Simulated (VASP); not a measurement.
Here is a VASP 6.6.1 calculation.

INCAR

```
  PREC = Accurate
  ENCUT = 900
  EDIFF = 1E-8
  ISMEAR = 1
  SIGMA = 0.1
  LREAL = False
  LASPH = True
  NELM = 100
  ALGO = Normal
  ISIF = 2
  LWAVE = False
  LCHARG = False
  GGA = PE
  NBANDS = 26
  ADDGRID = False
```

File KPOINTS:

```
Automatic mesh
0
Gamma
  17 17 9
```

POSCAR

```
SiGe
1.0
    3.9044512986      0.0000000000      0.0000000000
   -1.9522256493      3.3813540124      0.0000000000
    0.0000000000      0.0000000000      6.4507830000
Ge Si
2 2
Direct
    0.3333333333      0.6666666667      0.0003920000
    0.6666666667      0.3333333333      0.5003920000
    0.3333333333      0.6666666667      0.3746070000
    0.6666666667      0.3333333333      0.8746070000
```

Potentials or basis: VASP PAW PBE potentials, release 64 (Ge_d, Si).

Command:

```bash
$ cat potpaw_PBE.64/Ge_d/POTCAR potpaw_PBE.64/Si/POTCAR > POTCAR
$ mpirun -np 1 vasp_std > vasp.out
```

Question: What does it give for the band gap on the k mesh?

Answer: 0.46 eV, indirect (least direct gap 0.47 eV).

Question: What does it give for the largest force?

Answer: 0.015 eV/Å.

Question: Predict the pressure.

Answer: 2.2 GPa.

Forces on the atoms (eV/Å):
```
Ge   0.000  0.000  0.015
Ge   0.000  0.000  0.015
Si   0.000  0.000 -0.015
Si   0.000  0.000 -0.015
```

Caveat: an odd mesh through Γ misses points on the zone boundary, where band edges often lie.

The PBE single point behind this (4 atoms in its input) needed 7.7 min of wall time on one MPI rank of AMD EPYC 9R45 (Zen 5). The host was shared with other jobs.
